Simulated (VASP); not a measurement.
# RPA total energies of CaS (Oldhamite), part 2 of 5

Wanted: where the RPA puts the energy minimum of CaS (Oldhamite). The scan starts from a database cell, scaled to the smallest volume of the series. The cell is of the rock-salt type, one of the forms listed for this formula. The start is a cell from a database of measured crystal structures.

VASP 6.6.1, plane waves and PAW; the level of theory is named at each step.

So far. Step 3 (Exact exchange, volume ratio 0.94): The Hartree-Fock energy on these orbitals is -13.1170 eV an atom. Step 4 (Empty bands, volume ratio 0.94): WAVECAR now holds 736 bands for 16 electrons. Its independent-particle dielectric tensor has xx, yy, zz = 6.2, 6.2, 6.2 on this mesh, which isn't tested for convergence in mesh or bands and lacks local fields.

The database entry behind the starting cell differs from later determinations by our own check (0.1 to 0.3 % short, probably kX units), so it need not match the best structure at ambient conditions.

**5. RPA correlation, volume ratio 0.94**

This step: RPA correlation on PBE orbitals; plane waves and PAW (Ca_sv_GW, S_GW) (VASP 6.6.1).

The RPA correlation energy follows from the response function on imaginary frequencies; VASP computes it for a row of response cutoffs and extrapolates.

INCAR reads:

```
SYSTEM = CaS
PREC = Accurate
ENCUT = 380
ISMEAR = 0
SIGMA = 0.05
LREAL = .FALSE.
GGA = PE
NBANDS = 736
ALGO = ACFDT
ENCUTGW = 200
NOMEGA = 12
PRECFOCK = Fast
LWAVE = .FALSE.
LCHARG = .FALSE.
```

POSCAR reads:

```
CaS
1.0
    0.0000000000      2.7849633071      2.7849633071
    2.7849633071      0.0000000000      2.7849633071
    2.7849633071      2.7849633071      0.0000000000
Ca S
1 1
Direct
    0.0000000000      0.0000000000      0.0000000000
    0.5000000000      0.5000000000      0.5000000000
```

KPOINTS reads:

```
Automatic mesh
0
Gamma
4 4 4
0 0 0
```

Potentials, in the order of the species: Ca_sv_GW and S_GW (PBE family, release 64).

Launch:

```
> mpirun -np 8 vasp_std
```

Output:

```text
[banner, memory and clock lines left out]
running    8 mpi-ranks, on    1 nodes
 distrk:  each k-point on    8 cores,    1 groups
 distr:  one band on    1 cores,    8 groups

 POSCAR found type information on POSCAR CaS
 POSCAR found :  2 types and       2 ions
 [... a notice as in an earlier step ...]

 LDA part: xc-table for (Slater+PW92), standard interpolation
 found WAVECAR, reading the header
 POSCAR, INCAR and KPOINTS ok, starting setup
 FFT: planning ... GRIDC
 FFT: planning ... GRID_SOFT
 FFT: planning ... GRID
 reading WAVECAR
 the WAVECAR file was read successfully
 initial charge from wavefunction
 available memory per node:     99.17 GB, setting MAXMEM to    101545

 The Fermi energy was updated, please check that it is located mid-gap
 values below the HOMO (VB) or above the LUMO (CB) will cause erroneous energies
 E-fermi :   5.7982

 the WAVEDER file was read successfully
 set NWRITE>2 for more details about minimax calculation
 number of imaginary grid points requested:      12
 number of distinct grids requested:  1
 quadrature errors minimized for energies in [ 0.219E+01, 0.409E+03 ]
 bosonic grid (T=0, re) determined with error: 0.1823E-07
 bosonic grid (re): 0.1823E-07
       0.5001       1.6170       3.1206       5.4030       9.1042
      15.3340      26.0885      45.0754      79.4704     144.3419
     278.6992     659.4350
energies w=
    0.000    0.500    0.000    1.617    0.000    3.121    0.000    5.403
    0.000    9.104    0.000   15.334    0.000   26.089    0.000   45.075
    0.000   79.470    0.000  144.342    0.000  278.699    0.000  659.435
 responsefunction array rank=     296
 LDA part: xc-table for (Slater+PW92), standard interpolation

 min. memory requirement per mpi rank    139.6 MB, per node   1116.6 MB

 allocating   2 responsefunctions rank=   296
 shmem allocating  12 responsefunctions rank=   296
 response function shared by NCSHMEM nodes    1
 Doing            2  frequencies on each core in blocks of           12
NQ=   1    0.0000    0.0000    0.0000,
|.........|.........|.........|.........
 performed       4456000 updates of chi_q(r,r)
 total number of BLAS operations       2855.46 Gflops
NQ=   2    0.2500    0.0000    0.0000,
|.........|.........|.........|.........
 performed       8912000 updates of chi_q(r,r)
 total number of BLAS operations       5833.29 Gflops
NQ=   3    0.5000    0.0000    0.0000,
|.........|.........|.........|.........
 performed      13368000 updates of chi_q(r,r)
 total number of BLAS operations       8471.09 Gflops
NQ=   4    0.2500    0.2500    0.0000,
|.........|.........|.........|.........
 performed      17824000 updates of chi_q(r,r)
 total number of BLAS operations      11469.56 Gflops
NQ=   5    0.5000    0.2500    0.0000,
|.........|.........|.........|.........
 performed      22280000 updates of chi_q(r,r)
 total number of BLAS operations      14244.87 Gflops
NQ=   6   -0.2500    0.2500    0.0000,
|.........|.........|.........|.........
 performed      26736000 updates of chi_q(r,r)
 total number of BLAS operations      16902.10 Gflops
NQ=   7    0.5000    0.5000    0.0000,
|.........|.........|.........|.........
 performed      31192000 updates of chi_q(r,r)
 total number of BLAS operations      19818.43 Gflops
NQ=   8   -0.2500    0.5000    0.2500,
|.........|.........|.........|.........
 performed      35648000 updates of chi_q(r,r)
 total number of BLAS operations      22613.67 Gflops
 entering main loop
```

Run time: 1.9 min. Hardware: 8 MPI ranks of AMD EPYC 7R43, shared host; peak memory 1.6 GiB.

Parts of OUTCAR (step 5):

```text
   k-points           NKPTS =      8   k-points in BZ     NKDIM =     64   number of bands    NBANDS=    736

   NELECT =      16.0000    total number of electrons

 E-fermi :   5.7982

 Hartree contr. to MP2          -11.111875      0.000000

 Hartree contr. to MP2           -5.657809      0.000000

 Hartree contr. to MP2           -1.365148      0.000000

 Hartree contr. to MP2           -2.729641      0.000000

      cutoff energy     smooth cutoff   RPA   correlation   Hartree contr. to MP2

      cutoff energy     smooth cutoff   RPA   correlation   Hartree contr. to MP2
---------------------------------------------------------------------------------
            200.000           160.000      -20.4544808683      -30.2541636405
            190.476           152.381      -20.2367290245      -29.9973023499
            181.406           145.125      -20.0084177037      -29.7253478543
            172.768           138.214      -19.7722579978      -29.4411526645
            164.541           131.632      -19.5229326004      -29.1379569473
            156.705           125.364      -19.2660042485      -28.8224077826
            149.243           119.394      -18.9995958265      -28.4918045950
            142.136           113.709      -18.7203031460      -28.1417532637
  linear regression

  converged value                          -23.0177752648      -33.3882714870

[... 7 parts as in an earlier step ...]

[... 2 further parts left out ...]
```

Numbers from this step:

* RPA correlation energy: -23.02 eV

Extrapolated by the program to an infinite response cutoff, the correlation energy is -11.509 eV an atom. With exact exchange the total is -24.6259 eV an atom.

**6. Orbitals for comparison: HSE06, volume ratio 0.94**

This step: PBE; plane waves and PAW (Ca_sv_GW, S_GW) (VASP 6.6.1).

A hybrid converges faster from good orbitals, so a cheap PBE run writes WAVECAR first.

INCAR reads:

```
SYSTEM = CaS
PREC = Accurate
ENCUT = 380
EDIFF = 1E-05
NELM = 100
ISMEAR = 0
SIGMA = 0.05
LREAL = .FALSE.
ALGO = Normal
GGA = PE
NBANDS = 14
LORBIT = 11
LWAVE = .TRUE.
LCHARG = .FALSE.
KPAR = 8
```

POSCAR is that of step 5.

KPOINTS is that of step 5.

Launch:

```
> mpirun -np 8 vasp_std
```

Output:

```text
[banner, memory and clock lines left out]
running    8 mpi-ranks, on    1 nodes
 distrk:  each k-point on    1 cores,    8 groups
 distr:  one band on    1 cores,    1 groups

 POSCAR found type information on POSCAR CaS
 POSCAR found :  2 types and       2 ions
 [... a notice as in an earlier step ...]

 LDA part: xc-table for (Slater+PW92), standard interpolation
 POSCAR, INCAR and KPOINTS ok, starting setup
 FFT: planning ... GRIDC
 FFT: planning ... GRID_SOFT
 FFT: planning ... GRID
 WAVECAR not read
 entering main loop
       N       E                     dE             d eps       ncg     rms          rms(c)
[... 12 cycles as in an earlier step ...]
DAV:  13    -0.152458247797E+02    0.40045E-05   -0.14991E-05   222   0.349E-02
   1 F= -.15245825E+02 E0= -.15245825E+02  d E =-.532663E-22
 writing wavefunctions
```

Run time: 2.6 s. Hardware: 8 MPI ranks; peak memory 1 GiB.

Parts of OUTCAR (step 6):

```text
   NELECT =      16.0000    total number of electrons

 E-fermi :   5.0377

 k-point     1 :       0.0000    0.0000    0.0000
  band No.  band energies     occupation
    ...
      4     -15.2836      2.00000
      5      -6.8452      2.00000
      6       4.7036      2.00000
      7       4.7036      2.00000
      8       4.7036      2.00000
      9       8.8348      0.00000
     10       8.8348      0.00000
     11       8.8348      0.00000
     12       9.2887      0.00000
     13       9.4835      0.00000
    ...

  Total        1.3098459      1.3098459      1.3098459     -0.0000000     -0.0000000      0.0000000
  in kB       48.5783057     48.5783057     48.5783057     -0.0000000     -0.0000000      0.0000000
  external PRESSURE =      48.5783057 kB  Pullay stress =       0.0000000 kB

  FREE ENERGIE OF THE ION-ELECTRON SYSTEM (eV)
  ---------------------------------------------------
  free  energy   TOTEN  =       -15.2458247797 eV

  energy  without entropy=      -15.2458247797  energy(sigma->0) =      -15.24582478

[... 10 parts as in an earlier step ...]

[... 8 further parts left out ...]
```

Numbers from this step:

| Property | Result |
| --- | --- |
| free energy (TOTEN) | -15.25 eV |
| pressure | 4.858 GPa |

The run ends at a pressure of 4.86 GPa.

**7. Comparison: HSE06, volume ratio 0.94**

This step: HSE06; plane waves and PAW (Ca_sv_GW, S_GW) (VASP 6.6.1).

For comparison the same cell is computed with HSE06.

INCAR reads:

```
SYSTEM = CaS
PREC = Accurate
ENCUT = 380
EDIFF = 1E-06
NELM = 100
ISMEAR = 0
SIGMA = 0.05
LREAL = .FALSE.
ALGO = Normal
LHFCALC = .TRUE.
AEXX = 0.25
GGA = PE
HFSCREEN = 0.2
LASPH = .TRUE.
NBANDS = 14
PRECFOCK = Fast
LWAVE = .FALSE.
LCHARG = .FALSE.
KPAR = 8
```

POSCAR is that of step 6.

KPOINTS is that of step 6.

The run starts from files that an earlier step left in the folder.

Launch:

```
> mpirun -np 8 vasp_std
```

Output:

```text
[banner, memory and clock lines left out]
running    8 mpi-ranks, on    1 nodes
 distrk:  each k-point on    1 cores,    8 groups
 distr:  one band on    1 cores,    1 groups

 POSCAR found type information on POSCAR CaS
 POSCAR found :  2 types and       2 ions
 [... a notice as in an earlier step ...]

 LDA part: xc-table for (Slater+PW92), standard interpolation
 found WAVECAR, reading the header
 POSCAR, INCAR and KPOINTS ok, starting setup
 FFT: planning ... GRIDC
 FFT: planning ... GRID_SOFT
 FFT: planning ... GRID
 reading WAVECAR
 the WAVECAR file was read successfully
 initial charge from wavefunction
 entering main loop
       N       E                     dE             d eps       ncg     rms          rms(c)
DAV:   1    -0.175138502483E+02   -0.17514E+02   -0.21239E-01   346   0.812E+00    0.753E-01
DAV:   2    -0.175146710080E+02   -0.82076E-03   -0.17465E-02   320   0.108E+00    0.450E-01
DAV:   3    -0.175136278601E+02    0.10431E-02   -0.23829E-03   360   0.519E-01    0.293E-01
DAV:   4    -0.175134532345E+02    0.17463E-03   -0.37801E-04   380   0.200E-01    0.171E-01
DAV:   5    -0.175133831172E+02    0.70117E-04   -0.44567E-05   358   0.646E-02    0.904E-02
DAV:   6    -0.175133578793E+02    0.25238E-04   -0.14712E-05   356   0.306E-02    0.563E-02
DAV:   7    -0.175133500894E+02    0.77899E-05   -0.51361E-06   366   0.188E-02    0.330E-02
DAV:   8    -0.175133476897E+02    0.23996E-05   -0.97389E-07   238   0.121E-02    0.187E-02
DAV:   9    -0.175133470106E+02    0.67915E-06   -0.97123E-07   182   0.124E-02
   1 F= -.17513347E+02 E0= -.17513347E+02  d E =-.720328E-24
```

Elapsed: 19 s, on 8 MPI ranks; peak memory 1.7 GiB.

OUTCAR, selected parts (step 7):

```text
   k-points           NKPTS =      8   k-points in BZ     NKDIM =     64   number of bands    NBANDS=     14

   NELECT =      16.0000    total number of electrons

 E-fermi :   4.4016

 k-point     1 :       0.0000    0.0000    0.0000
  band No.  band energies     occupation
    ...
      4     -17.4438      2.00000
      5      -8.6985      2.00000
      6       4.0517      2.00000
      7       4.0517      2.00000
      8       4.0517      2.00000
      9       9.5266      0.00000
     10       9.5266      0.00000
     11       9.5266      0.00000
     12       9.7193      0.00000
     13      10.2506      0.00000
    ...

 POSITION                                       TOTAL-FORCE (eV/Angst)
 -----------------------------------------------------------------------------------
      0.00000      0.00000      0.00000        -0.000000     -0.000000     -0.000000
      2.78496      2.78496      2.78496         0.000000      0.000000      0.000000
 -----------------------------------------------------------------------------------
    total drift:                                0.000019      0.000052      0.000041

  FREE ENERGIE OF THE ION-ELECTRON SYSTEM (eV)
  ---------------------------------------------------
  free  energy   TOTEN  =       -17.5133470106 eV

  energy  without entropy=      -17.5133470106  energy(sigma->0) =      -17.51334701

[... 8 parts as in an earlier step ...]

[... 8 further parts left out ...]
```

The k-mesh is coarse for exact exchange; levels may shift by about 0.1 eV on a finer one. The PAW data sets were made with PBE, which is usual practice but a small mismatch for other functionals.

This step gave:

```
free energy (TOTEN)            : -17.51 eV
Fermi energy                   : 4.402 eV
gap on the k-mesh              : 3.261 eV
least direct gap on the k-mesh : 4.224 eV
```

Its energy is -8.7567 eV an atom, on a zero of its own.

**8. Orbitals, volume ratio 0.97**

This step: PBE; plane waves and PAW (Ca_sv_GW, S_GW) (VASP 6.6.1).

The same chain follows at a volume ratio of 0.97.

INCAR reads:

```
SYSTEM = CaS
PREC = Accurate
ENCUT = 380
EDIFF = 1E-08
NELM = 100
ISMEAR = 0
SIGMA = 0.05
LREAL = .FALSE.
ALGO = Normal
GGA = PE
NBANDS = 14
LORBIT = 11
LWAVE = .TRUE.
LCHARG = .FALSE.
KPAR = 8
```

POSCAR reads:

```
CaS
1.0
    0.0000000000      2.8142808648      2.8142808648
    2.8142808648      0.0000000000      2.8142808648
    2.8142808648      2.8142808648      0.0000000000
Ca S
1 1
Direct
    0.0000000000      0.0000000000      0.0000000000
    0.5000000000      0.5000000000      0.5000000000
```

KPOINTS is that of step 7.

Launch:

```
> mpirun -np 8 vasp_std
```

Output:

```text
[... set-up lines as in an earlier step ...]
 entering main loop
       N       E                     dE             d eps       ncg     rms          rms(c)
DAV:   1     0.126182847604E+03    0.12618E+03   -0.56981E+03   224   0.829E+02
DAV:   2    -0.859308713531E+01   -0.13478E+03   -0.12385E+03   324   0.377E+02
DAV:   3    -0.168572151060E+02   -0.82641E+01   -0.81587E+01   368   0.923E+01
DAV:   4    -0.170718782251E+02   -0.21466E+00   -0.21442E+00   336   0.127E+01
[...]
DAV:  15    -0.152791483025E+02    0.11885E-06   -0.43442E-08   370   0.217E-03    0.148E-04
DAV:  16    -0.152791482830E+02    0.19427E-07   -0.15445E-09   154   0.587E-04    0.472E-05
DAV:  17    -0.152791482835E+02   -0.43087E-09   -0.56401E-10   172   0.368E-04
   1 F= -.15279148E+02 E0= -.15279148E+02  d E =-.142793E-15
 writing wavefunctions
```

It took 2.8 s on 8 MPI ranks; peak memory 1.1 GiB; 18 s of CPU time.

OUTCAR, selected parts (step 8):

```text
  Total        0.7102808      0.7102808      0.7102808      0.0000000      0.0000000     -0.0000000
  in kB       25.5275022     25.5275022     25.5275022      0.0000000      0.0000000     -0.0000000
  external PRESSURE =      25.5275022 kB  Pullay stress =       0.0000000 kB

 POSITION                                       TOTAL-FORCE (eV/Angst)
 -----------------------------------------------------------------------------------
      0.00000      0.00000      0.00000         0.000000      0.000000      0.000000
      2.81428      2.81428      2.81428        -0.000000     -0.000000     -0.000000
 -----------------------------------------------------------------------------------
    total drift:                                0.000000      0.000000      0.000000

  FREE ENERGIE OF THE ION-ELECTRON SYSTEM (eV)
  ---------------------------------------------------
  free  energy   TOTEN  =       -15.2791482835 eV

  energy  without entropy=      -15.2791482835  energy(sigma->0) =      -15.27914828

[... 1 part as in an earlier step ...]

[... 2 further parts left out ...]
[key lines of the parts left out:]
E-fermi :   4.6935
```

The run ends at a pressure of 2.55 GPa.

**9. Exact exchange, volume ratio 0.97**

This step: Hartree-Fock energy on PBE orbitals; plane waves and PAW (Ca_sv_GW, S_GW) (VASP 6.6.1).

Exact exchange at this point.

INCAR reads:

```
SYSTEM = CaS
PREC = Accurate
ENCUT = 380
ISMEAR = 0
SIGMA = 0.05
LREAL = .FALSE.
GGA = PE
NBANDS = 14
ALGO = Eigenval
NELM = 1
LHFCALC = .TRUE.
AEXX = 1
ALDAC = 0
AGGAC = 0
PRECFOCK = Normal
LWAVE = .FALSE.
LCHARG = .FALSE.
```

POSCAR is that of step 8.

KPOINTS is that of step 8.

The run starts from files that an earlier step left in the folder.

Launch:

```
> mpirun -np 8 vasp_std
```

Output:

```text
[banner, memory and clock lines left out]
running    8 mpi-ranks, on    1 nodes
[...]
[... a notice as in an earlier step ...]

 LDA part: xc-table for (Slater+PW92), standard interpolation
 [... a notice as in an earlier step ...]

 found WAVECAR, reading the header
  number of bands has changed, file:    14 present:    16
  trying to continue reading WAVECAR, but it might fail
 POSCAR, INCAR and KPOINTS ok, starting setup
[...]
reading WAVECAR
 random initialization beyond band           14
 the WAVECAR file was read successfully
 initial charge from wavefunction
 entering main loop
       N       E                     dE             d eps       ncg     rms          rms(c)
EIG:   1    -0.263233211961E+02   -0.26323E+02    0.00000E+00     0   0.000E+00
   1 F= -.26323321E+02 E0= -.26323321E+02  d E =-.585785E-36
```

It took 5.8 s on 8 MPI ranks; peak memory 0.7 GiB.

Parts of OUTCAR (step 9):

```text
 POSITION                                       TOTAL-FORCE (eV/Angst)
 -----------------------------------------------------------------------------------
      0.00000      0.00000      0.00000         0.000000     -0.000000      0.000000
      2.81428      2.81428      2.81428        -0.000000      0.000000     -0.000000
 -----------------------------------------------------------------------------------
    total drift:                               -0.000001     -0.000001     -0.000001

  FREE ENERGIE OF THE ION-ELECTRON SYSTEM (eV)
  ---------------------------------------------------
  free  energy   TOTEN  =       -26.3233211961 eV

  energy  without entropy=      -26.3233211961  energy(sigma->0) =      -26.32332120

[... 2 parts as in an earlier step ...]

[... 1 further part left out ...]
[key lines of the parts left out:]
E-fermi :   4.8585
```

The Hartree-Fock energy on these orbitals is -13.1617 eV an atom.

**10. Empty bands, volume ratio 0.97**

This step: PBE; plane waves and PAW (Ca_sv_GW, S_GW) (VASP 6.6.1).

The empty bands are made again, for the run that follows.

INCAR reads:

```
SYSTEM = CaS
PREC = Accurate
ENCUT = 380
ISMEAR = 0
SIGMA = 0.05
LREAL = .FALSE.
GGA = PE
NBANDS = 752
ALGO = Exact
NELM = 1
LWAVE = .TRUE.
LCHARG = .FALSE.
LOPTICS = .TRUE.
NEDOS = 1000
CSHIFT = 0.1
```

POSCAR is that of step 9.

KPOINTS is that of step 9.

Launch:

```
> mpirun -np 8 vasp_std
```

Output:

```text
[banner, memory and clock lines left out]
running    8 mpi-ranks, on    1 nodes
[...]
[... a notice as in an earlier step ...]

 LDA part: xc-table for (Slater+PW92), standard interpolation
 found WAVECAR, reading the header
  number of bands has changed, file:    14 present:   752
  trying to continue reading WAVECAR, but it might fail
 POSCAR, INCAR and KPOINTS ok, starting setup
[...]
reading WAVECAR
 random initialization beyond band           14
 the WAVECAR file was read successfully
 initial charge from wavefunction
 entering main loop
       N       E                     dE             d eps       ncg     rms          rms(c)
DIA:   1    -0.152791482828E+02   -0.15279E+02    0.00000E+00     0   0.000E+00
   1 F= -.15279148E+02 E0= -.15279148E+02  d E =-.121337E-50
 writing wavefunctions
 optical routines
 imaginary and real dielectric function
 recalculating local potential from charge density
 direction            1
 direction            2
 direction            3
```

It took 4.8 s on 8 MPI ranks; peak memory 0.92 GiB; 33 s of CPU time.

Parts of OUTCAR (step 10):

```text
  Total        0.7102951      0.7102951      0.7102951     -0.0000000     -0.0000000      0.0000000
  in kB       25.5280167     25.5280167     25.5280167     -0.0000000     -0.0000000      0.0000000
  external PRESSURE =      25.5280167 kB  Pullay stress =       0.0000000 kB

 POSITION                                       TOTAL-FORCE (eV/Angst)
 -----------------------------------------------------------------------------------
      0.00000      0.00000      0.00000        -0.000000      0.000000     -0.000000
      2.81428      2.81428      2.81428         0.000000     -0.000000      0.000000
 -----------------------------------------------------------------------------------
    total drift:                                0.000000      0.000000      0.000000

  FREE ENERGIE OF THE ION-ELECTRON SYSTEM (eV)
  ---------------------------------------------------
  free  energy   TOTEN  =       -15.2791482828 eV

  energy  without entropy=      -15.2791482828  energy(sigma->0) =      -15.27914828

[... 1 part as in an earlier step ...]

[... 2 further parts left out ...]
[key lines of the parts left out:]
E-fermi :   4.9462
```

WAVECAR now holds 752 bands for 16 electrons.

(Continued in part 3 of 5.)

[Lines on the potential files, build, host, timing and source positions are cut from VASP's logs without a mark.]

[Logs are printed without paths, hosts, clocks, repeated set-up lines and the standing remarks that a program may print on its own settings, such as how far it seeks lower states.]

[Hosts, paths, dates, database ids (printed as entryN), source tags and the programs' standing remarks are cut or masked in the printed files.]

[Pressures printed for these runs are not shown converged in the cutoff: they can be off by several GPa and have the wrong sign.]
